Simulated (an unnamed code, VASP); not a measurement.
# SiO2: VASP beside the unnamed code, part 2 of 2

Wanted: the spread between two codes on one cell, functional and k mesh.

VASP 6.6.1 and the unnamed code.

So far: Set-up; the unnamed code: dielectric response, LDA.

**3. VASP: dielectric response, LDA**

Level of this step: LDA; plane waves and PAW (Si, O) (VASP).

The same cell, functional (in two slightly different forms) and mesh now go to VASP, with its own data sets and cutoff.

Lines of VASP's logs that name or quote its potential files are left out.

File INCAR:

```
SYSTEM = SiO2
PREC = Accurate
ENCUT = 520
EDIFF = 1E-08
NELM = 120
ISMEAR = 0
SIGMA = 0.02
LREAL = .FALSE.
ALGO = Normal
GGA = CA
NBANDS = 33
LWAVE = .FALSE.
LCHARG = .FALSE.
KPAR = 12
LEPSILON = .TRUE.
```

File POSCAR:

```
SiO2
1.0
    4.9129987800      0.0000000000      0.0000000000
   -2.4564993900      4.2547817600      0.0000000000
    0.0000000000      0.0000000000      5.4050000000
Si O
3 6
Direct
    0.4650000000      0.0000000000      0.3333333330
    0.0000000000      0.4650000000      0.6666666670
    0.5350000000      0.5350000000      0.0000000000
    0.4150000000      0.2720000000      0.2130000000
    0.7280000000      0.1430000000      0.5463333330
    0.8570000000      0.5850000000      0.8796666670
    0.2720000000      0.4150000000      0.7870000000
    0.1430000000      0.7280000000      0.4536666670
    0.5850000000      0.8570000000      0.1203333330
```

File KPOINTS:

```
Automatic mesh
0
Gamma
5 5 4
0 0 0
```

Potentials, in the order of the species: Si and O (LDA family, release 64).

On the command line:

```console
$ mpirun -np 12 vasp_std
```

Numbers of over 12 decimals in the logs are rounded to 6 here.

Output:

```text
[banner, memory and clock lines left out]
running   12 mpi-ranks, on    1 nodes
 distrk:  each k-point on    1 cores,   12 groups
 distr:  one band on    1 cores,    1 groups

 POSCAR found type information on POSCAR SiO
 POSCAR found :  2 types and       9 ions
|                                                                             |
|           W    W    AA    RRRRR   N    N  II  N    N   GGGG   !!!           |
|           W    W   A  A   R    R  NN   N  II  NN   N  G    G  !!!           |
|           W    W  A    A  R    R  N N  N  II  N N  N  G       !!!           |
|           W WW W  AAAAAA  RRRRR   N  N N  II  N  N N  G  GGG   !            |
|           WW  WW  A    A  R   R   N   NN  II  N   NN  G    G                |
|           W    W  A    A  R    R  N    N  II  N    N   GGGG   !!!           |
|                                                                             |
|     For optimal performance we recommend to set                             |
|       NCORE = 2 up to number-of-cores-per-socket                            |
|     NCORE specifies how many cores store one orbital (NPAR=cpu/NCORE).      |
|     This setting can greatly improve the performance of VASP for DFT.       |
|     The default, NCORE=1 might be grossly inefficient on modern             |
|     multi-core architectures or massively parallel machines. Do your        |
|     Unfortunately you need to use the default for GW and RPA                |
|     calculations (for HF NCORE is supported but not extensively tested      |
|     yet).                                                                   |
|                                                                             |

 LDA part: xc-table for (Slater(with rela. corr.)+CA(PZ))
 , standard interpolation
 POSCAR, INCAR and KPOINTS ok, starting setup
 FFT: planning ... GRIDC
 FFT: planning ... GRID_SOFT
 FFT: planning ... GRID
 WAVECAR not read
 entering main loop
       N       E                     dE             d eps       ncg     rms          rms(c)
DAV:   1     0.278671878603E+03    0.27867E+03   -0.25425E+04  1122   0.135E+03
DAV:   2    -0.689204598848E+02   -0.34759E+03   -0.33633E+03  1423   0.310E+02
DAV:   3    -0.876617325131E+02   -0.18741E+02   -0.18664E+02  1420   0.772E+01
DAV:   4    -0.878717302060E+02   -0.21000E+00   -0.20979E+00  1403   0.914E+00
DAV:   5    -0.878750017798E+02   -0.32716E-02   -0.32703E-02  1428   0.112E+00    0.261E+01
DAV:   6    -0.781402789697E+02    0.97347E+01   -0.37119E+01  1294   0.324E+01    0.129E+01
DAV:   7    -0.779832694505E+02    0.15701E+00   -0.94850E-01  1380   0.493E+00    0.456E+00
DAV:   8    -0.778974777800E+02    0.85792E-01   -0.52904E-02  1370   0.165E+00    0.166E+00
DAV:   9    -0.778844517902E+02    0.13026E-01   -0.17127E-02  1396   0.945E-01    0.271E-01
DAV:  10    -0.778848396686E+02   -0.38788E-03   -0.20197E-03  1377   0.254E-01    0.938E-02
DAV:  11    -0.778847689646E+02    0.70704E-04   -0.53985E-04  1388   0.137E-01    0.223E-02
DAV:  12    -0.778847692777E+02   -0.31308E-06   -0.12792E-05  1402   0.213E-02    0.620E-03
DAV:  13    -0.778847694618E+02   -0.18410E-06   -0.20214E-06  1412   0.795E-03    0.221E-03
DAV:  14    -0.778847695134E+02   -0.51653E-07   -0.85754E-08  1412   0.179E-03    0.905E-04
DAV:  15    -0.778847695196E+02   -0.61755E-08   -0.14303E-08  1012   0.631E-04
   1 F= -.77884770E+02 E0= -.77884770E+02  d E =-.190754E-36
 Linear response reoptimize wavefunctions to high precision
DAV:   1    -0.778847695196E+02    0.00000E+00   -0.17414E-09   996   0.248E-04
DAV:   2    -0.778847695197E+02   -0.61846E-10   -0.21145E-10   916   0.846E-05
 Linear response G [H, r] |phi>, progress :
  Direction:   1
       N       E                     dE             d eps       ncg     rms
RMM:   1    -0.182815248694E+03   -0.18282E+03    0.17251E+02  2532   0.966E+01
RMM:   2    -0.172053071008E+03    0.10762E+02   -0.10393E+01  1947   0.182E+01
RMM:   3    -0.172143286422E+03   -0.90215E-01   -0.17387E-01  2016   0.216E+00
RMM:   4    -0.172146516543E+03   -0.32301E-02   -0.42287E-03  2114   0.336E-01
RMM:   5    -0.172146612683E+03   -0.96140E-04   -0.34554E-04  2128   0.675E-02
RMM:   6    -0.172146618386E+03   -0.57033E-05   -0.20290E-04  2136   0.274E-02
RMM:   7    -0.172146619578E+03   -0.11919E-05   -0.20880E-04  2136   0.225E-02
RMM:   8    -0.172146619907E+03   -0.32913E-06   -0.21202E-04  2133   0.220E-02
RMM:   9    -0.172146619987E+03   -0.79447E-07   -0.21446E-04  2114   0.219E-02
RMM:  10    -0.172146620330E+03   -0.34351E-06   -0.23302E-04  2119   0.219E-02
 Linear response G [H, r] |phi>, progress :
  Direction:   2
       N       E                     dE             d eps       ncg     rms
RMM:   1    -0.181938660828E+03   -0.18194E+03    0.17830E+02  2526   0.965E+01
RMM:   2    -0.172233380150E+03    0.97053E+01   -0.10322E+01  1946   0.182E+01
RMM:   3    -0.172323231132E+03   -0.89851E-01   -0.17286E-01  2009   0.216E+00
RMM:   4    -0.172326451451E+03   -0.32203E-02   -0.44937E-03  2110   0.342E-01
RMM:   5    -0.172326535345E+03   -0.83894E-04   -0.13422E-04  2123   0.672E-02
RMM:   6    -0.172326537005E+03   -0.16602E-05    0.57757E-05  2139   0.257E-02
RMM:   7    -0.172326536960E+03    0.45007E-07    0.65031E-05  2140   0.206E-02
RMM:   8    -0.172326536686E+03    0.27351E-06    0.68366E-05  2129   0.201E-02
[...]
RMM:   3    -0.506911402773E+00   -0.11194E-03   -0.18162E-04  2055   0.565E-02
RMM:   4    -0.506915340683E+00   -0.39379E-05   -0.61511E-06  2085   0.927E-03
RMM:   5    -0.506915467115E+00   -0.12643E-06   -0.60617E-07  2104   0.235E-03
RMM:   6    -0.506915476238E+00   -0.91233E-08   -0.36670E-07  2024   0.126E-03
RMM:   7    -0.506915476463E+00   -0.22522E-09   -0.35120E-07  1907   0.111E-03
RMM:   8    -0.506915476609E+00   -0.14629E-09   -0.35161E-07  1860   0.110E-03
RMM:   9    -0.506915476608E+00    0.19361E-11   -0.35190E-07  1843   0.110E-03
RMM:  10    -0.506915476581E+00    0.26032E-10   -0.35599E-07  1851   0.110E-03
 change of polarisation eV/A/(eV/A) component  2 :    -0.029     1.014    -0.007
 dielectric tensor                  component  2 :    -0.046     2.624    -0.011
 Linear response to external field (no local field effect), progress :
  Direction:   3
       N       E                     dE             d eps       ncg     rms          rms(c)
RMM:   1    -0.502226321074E+00   -0.50223E+00   -0.13112E+00  2042   0.293E+00
RMM:   2    -0.505061823942E+00   -0.28355E-02   -0.11155E-02  1970   0.487E-01
RMM:   3    -0.505175477090E+00   -0.11365E-03   -0.18661E-04  2040   0.564E-02
RMM:   4    -0.505179585264E+00   -0.41082E-05   -0.60910E-06  2093   0.913E-03
RMM:   5    -0.505179711726E+00   -0.12646E-06   -0.71953E-07  2096   0.231E-03
RMM:   6    -0.505179721511E+00   -0.97852E-08   -0.49407E-07  1987   0.125E-03
RMM:   7    -0.505179721948E+00   -0.43670E-09   -0.48751E-07  1842   0.111E-03
RMM:   8    -0.505179722213E+00   -0.26470E-09   -0.49054E-07  1807   0.110E-03
RMM:   9    -0.505179722215E+00   -0.25867E-11   -0.49092E-07  1805   0.110E-03
RMM:  10    -0.505179722167E+00    0.48470E-10   -0.49612E-07  1805   0.110E-03
 change of polarisation eV/A/(eV/A) component  3 :    -0.006    -0.007     1.010
 dielectric tensor                  component  3 :    -0.009    -0.011     2.618
 Linear response to external field, progress :
  Direction:   1
       N       E                     dE             d eps       ncg     rms          rms(c)
RMM:   1    -0.501969296896E+00   -0.50197E+00   -0.13054E+00  3990   0.294E+00
RMM:   2    -0.504983949893E+00   -0.30147E-02   -0.11162E-02  3878   0.491E-01    0.129E+00
RMM:   3    -0.477261168407E+00    0.27723E-01   -0.48904E-02  4039   0.984E-01    0.702E-01
RMM:   4    -0.480228348157E+00   -0.29672E-02   -0.80342E-03  3918   0.496E-01    0.273E-01
RMM:   5    -0.491700876187E+00   -0.11473E-01   -0.33951E-03  4100   0.298E-01    0.507E-02
RMM:   6    -0.493204052632E+00   -0.15032E-02   -0.34566E-04  4075   0.679E-02    0.166E-02
RMM:   7    -0.493444537242E+00   -0.24048E-03    0.66802E-05  4120   0.225E-02    0.567E-03
RMM:   8    -0.493569776242E+00   -0.12524E-03    0.23477E-05  4109   0.476E-03    0.150E-03
RMM:   9    -0.493597924822E+00   -0.28149E-04   -0.25565E-06  4130   0.249E-03    0.412E-04
RMM:  10    -0.493594171801E+00    0.37530E-05    0.26958E-06  4147   0.125E-03    0.112E-04
RMM:  11    -0.493594446237E+00   -0.27444E-06    0.24559E-06  3993   0.104E-03    0.425E-05
RMM:  12    -0.493593682885E+00    0.76335E-06    0.46985E-06  3860   0.101E-03    0.243E-05
RMM:  13    -0.493593998715E+00   -0.31583E-06    0.20673E-06  3766   0.100E-03    0.778E-06
 change of polarisation eV/A/(eV/A) component  1 :     0.922    -0.019    -0.001
 dielectric tensor                  component  1 :     2.477    -0.031    -0.002
 Linear response to external field, progress :
  Direction:   2
       N       E                     dE             d eps       ncg     rms          rms(c)
RMM:   1    -0.501993345787E+00   -0.50199E+00   -0.13056E+00  6157   0.294E+00
RMM:   2    -0.504984490121E+00   -0.29911E-02   -0.11143E-02  5992   0.491E-01    0.129E+00
RMM:   3    -0.476991041954E+00    0.27993E-01   -0.46156E-02  6242   0.984E-01    0.702E-01
RMM:   4    -0.480252154379E+00   -0.32611E-02   -0.82753E-03  6067   0.496E-01    0.273E-01
RMM:   5    -0.491717435865E+00   -0.11465E-01   -0.35548E-03  6337   0.297E-01    0.507E-02
RMM:   6    -0.493185657617E+00   -0.14682E-02   -0.18515E-04  6306   0.678E-02    0.166E-02
RMM:   7    -0.493455044508E+00   -0.26939E-03   -0.28093E-05  6371   0.226E-02    0.566E-03
RMM:   8    -0.493571502993E+00   -0.11646E-03   -0.53101E-06  6361   0.471E-03    0.147E-03
RMM:   9    -0.493598071921E+00   -0.26569E-04   -0.91907E-06  6414   0.244E-03    0.410E-04
RMM:  10    -0.493594539033E+00    0.35329E-05   -0.98377E-07  6419   0.125E-03    0.106E-04
RMM:  11    -0.493594919634E+00   -0.38060E-06   -0.12429E-06  6241   0.103E-03    0.435E-05
RMM:  12    -0.493594142723E+00    0.77691E-06   -0.14015E-06  6046   0.100E-03    0.255E-05
RMM:  13    -0.493594245140E+00   -0.10242E-06   -0.15195E-06  5976   0.995E-04    0.797E-06
 change of polarisation eV/A/(eV/A) component  2 :     0.000     0.922     0.000
 dielectric tensor                  component  2 :     0.000     2.477     0.000
 Linear response to external field, progress :
  Direction:   3
       N       E                     dE             d eps       ncg     rms          rms(c)
RMM:   1    -0.502226367945E+00   -0.50223E+00   -0.13112E+00  2285   0.293E+00
RMM:   2    -0.505061807496E+00   -0.28354E-02   -0.11154E-02  2210   0.487E-01    0.125E+00
RMM:   3    -0.483476813596E+00    0.21585E-01   -0.29972E-02  2249   0.780E-01    0.701E-01
RMM:   4    -0.489882298489E+00   -0.64055E-02   -0.11932E-02  2255   0.533E-01    0.201E-01
RMM:   5    -0.498860786591E+00   -0.89785E-02   -0.20593E-03  2331   0.207E-01    0.461E-02
RMM:   6    -0.500220655189E+00   -0.13599E-02   -0.15575E-04  2298   0.561E-02    0.897E-03
RMM:   7    -0.500407300868E+00   -0.18665E-03    0.32315E-06  2367   0.122E-02    0.504E-03
RMM:   8    -0.500539904993E+00   -0.13260E-03   -0.34090E-06  2364   0.521E-03    0.146E-03
RMM:   9    -0.500551557936E+00   -0.11653E-04   -0.10850E-05  2371   0.240E-03    0.259E-04
RMM:  10    -0.500551381550E+00    0.17639E-06   -0.73375E-06  2369   0.113E-03    0.101E-04
RMM:  11    -0.500550333112E+00    0.10484E-05   -0.60212E-06  2309   0.106E-03    0.440E-05
RMM:  12    -0.500550452388E+00   -0.11928E-06   -0.60145E-06  2155   0.101E-03    0.246E-05
RMM:  13    -0.500550717400E+00   -0.26501E-06   -0.57669E-06  2093   0.100E-03    0.341E-06
 change of polarisation eV/A/(eV/A) component  3 :    -0.004    -0.007     0.937
 dielectric tensor                  component  3 :    -0.007    -0.011     2.500
 Born effective charges drift removed
```

From OUTCAR (step 3):

```text
ion  position               nearest neighbor table
   1  0.465  0.000  0.333-   5 1.61   9 1.61   4 1.61   8 1.61   3 3.06   3 3.06   2 3.06   2 3.06

  LATTYP: Found a hexagonal cell.
 ALAT       =     4.9129987800
 C/A-ratio  =     1.1001427523

 Subroutine GETGRP returns: Found  6 space group operations
 (whereof  2 operations were pure point group operations)

The static configuration has the point symmetry C_2 .
 The point group associated with its full space group is D_3 .

 Found     17 irreducible k-points:

   k-points           NKPTS =     17   k-points in BZ     NKDIM =     17   number of bands    NBANDS=     33

   dimension x,y,z NGX =    40 NGY =   40 NGZ =   40
   dimension x,y,z NGXF=    80 NGYF=   80 NGZF=   80

   ENCUT  =  520.0 eV  38.22 Ry    6.18 a.u.   9.13  9.13 10.05*2*pi/ulx,y,z

   NELECT =      48.0000    total number of electrons

 k-points in reciprocal lattice and weights: Automatic mesh
   0.00000000  0.00000000  0.00000000       0.010
   0.20000000  0.00000000  0.00000000       0.060
   0.40000000  0.00000000  0.00000000       0.060
   0.20000000  0.20000000  0.00000000       0.060
   0.40000000  0.20000000  0.00000000       0.060
   0.00000000  0.00000000  0.25000000       0.020
   0.20000000  0.00000000  0.25000000       0.060
   0.00000000  0.20000000  0.25000000       0.060
   0.40000000  0.00000000  0.25000000       0.060
[...]
0.20000000  0.20000000  0.50000000       0.060
   0.40000000  0.20000000  0.50000000       0.060

 average (electrostatic) potential at core
       1 -88.1054       2 -88.1054       3 -88.1054       4 -73.5112       5 -73.5112
       6 -73.5112       7 -73.5112       8 -73.5112       9 -73.5112

  Total       -0.2146596     -0.2146596      0.9462807      0.0000000      0.0000000      0.0000000
  in kB       -3.0439764     -3.0439764     13.4187141      0.0000000      0.0000000      0.0000000
  external PRESSURE =       2.4435871 kB  Pullay stress =       0.0000000 kB

  energy-cutoff  :      520.00
  volume of cell :      112.98
      direct lattice vectors                 reciprocal lattice vectors
     4.912998780  0.000000000  0.000000000     0.203541675  0.117514841  0.000000000
    -2.456499390  4.254781760  0.000000000     0.000000000  0.235029681  0.000000000
     0.000000000  0.000000000  5.405000000     0.000000000  0.000000000  0.185013876

 POSITION                                       TOTAL-FORCE (eV/Angst)
 -----------------------------------------------------------------------------------
      2.28454      0.00000      1.80167        -0.142649      0.000000      0.000000
     -1.14227      1.97847      3.60333         0.071325     -0.123538      0.000000
      1.31423      2.27631      0.00000         0.071325      0.123538      0.000000
      1.37073      1.15730      1.15127         0.022760     -0.320018      0.360920
      3.22538      0.60843      2.95293         0.265764      0.179720      0.360920
      2.77339      2.48905      4.75460        -0.288524      0.140298      0.360920
      0.31689      1.76573      4.25373        -0.288524     -0.140298     -0.360920
     -1.08577      3.09748      2.45207         0.022760      0.320018     -0.360920
      0.76888      3.64635      0.65040         0.265764     -0.179720     -0.360920
 -----------------------------------------------------------------------------------
    total drift:                                0.000006      0.000004     -0.000000

 MACROSCOPIC STATIC DIELECTRIC TENSOR (including local field effects in DFT)
 ------------------------------------------------------
           2.477175     0.000000     0.000000
           0.000000     2.477175    -0.000000
          -0.000000     0.000000     2.500066
 ------------------------------------------------------

 PIEZOELECTRIC TENSOR (including local field effects)  for field in x, y, z        (C/m^2)
          XX          YY          ZZ          XY          YZ          ZX
  --------------------------------------------------------------------------------
  x    -0.15434     0.15434    -0.00000     0.00000     0.06664    -0.00000
  y     0.00000     0.00000     0.00000     0.15434    -0.00000    -0.06664
  z    -0.00000    -0.00000     0.00000    -0.00000     0.00000     0.00000

 BORN EFFECTIVE CHARGES (including local field effects) (in |e|, cummulative output)
 ---------------------------------------------------------------------------------
 ion    1
    1     2.99032     0.00000     0.00000
    2     0.00000     3.65019     0.27957
    3     0.00000    -0.24683     3.44194
 ion    2
    1     3.48522     0.28573    -0.24211
    2     0.28573     3.15529    -0.13978
    3     0.21376     0.12341     3.44194
 ion    3
    1     3.48522    -0.28573     0.24211
    2    -0.28573     3.15529    -0.13978
    3    -0.21376     0.12341     3.44194
 ion    4
    1    -1.30817     0.50692    -0.32752
    2     0.43655    -2.01209     0.70181
    3    -0.25153     0.74098    -1.72097
 ion    5
    1    -1.42758    -0.50549    -0.44402
    2    -0.57586    -1.89268    -0.63454
    3    -0.51594    -0.58832    -1.72097
 ion    6
    1    -2.24464     0.10412     0.77154
    2     0.03376    -1.07561    -0.06726
    3     0.76747    -0.15266    -1.72097
 ion    7
    1    -2.24464    -0.10412    -0.77154
    2    -0.03376    -1.07561    -0.06726
    3    -0.76747    -0.15266    -1.72097
 ion    8
    1    -1.30817    -0.50692     0.32752
    2    -0.43655    -2.01209     0.70181
    3     0.25153     0.74098    -1.72097
 ion    9
    1    -1.42758     0.50549     0.44402
    2     0.57586    -1.89268    -0.63454
    3     0.51594    -0.58832    -1.72097
```

Energies printed during the response cycles are not total energies of the cell.

**4. Side by side**

Known differences besides the PAW data sets themselves: the two LDA forms differ slightly; VASP's response is taken on the typed mesh, the unnamed code refines its own for the field response alone; the cutoff is 420 eV in the unnamed code and 520 eV in VASP; the unnamed code makes its cores anew for this functional, VASP keeps those of its LDA data sets. Total energies have different zeros and are not compared.

The two programs side by side:

```csv
quantity,unnamed code,VASP,difference
ε∞ xx,2.49,2.48,+0.42 %
ε∞ yy,2.49,2.48,+0.42 %
ε∞ zz,2.51,2.50,+0.45 %
Born charge of Si1 (mean of the diagonal) (e),3.38,3.36,+0.02
Born charge of O4 (mean of the diagonal) (e),-1.69,-1.68,-0.01
```

**5. Outcome**

| Quantity | Value |
| --- | --- |
| difference in ε∞ zz (dielectric response, LDA) | 0.45 % |

What this shows: The difference in ε∞ zz is 0.45 % (dielectric response, LDA), within the 5 % picked in this series as the mark of a large difference. Differences of this kind measure data sets and numerical settings, not the functional's error against experiment.

[Lines on the potential files, build, host, timing and source positions are cut from VASP's logs without a mark.]

[Logs are printed without paths, hosts, clocks, repeated set-up lines and the standing remarks that a program may print on its own settings, such as how far it seeks lower states.]

[Hosts, paths, dates, database ids (printed as entryN), source tags and the programs' standing remarks are cut or masked in the printed files.]
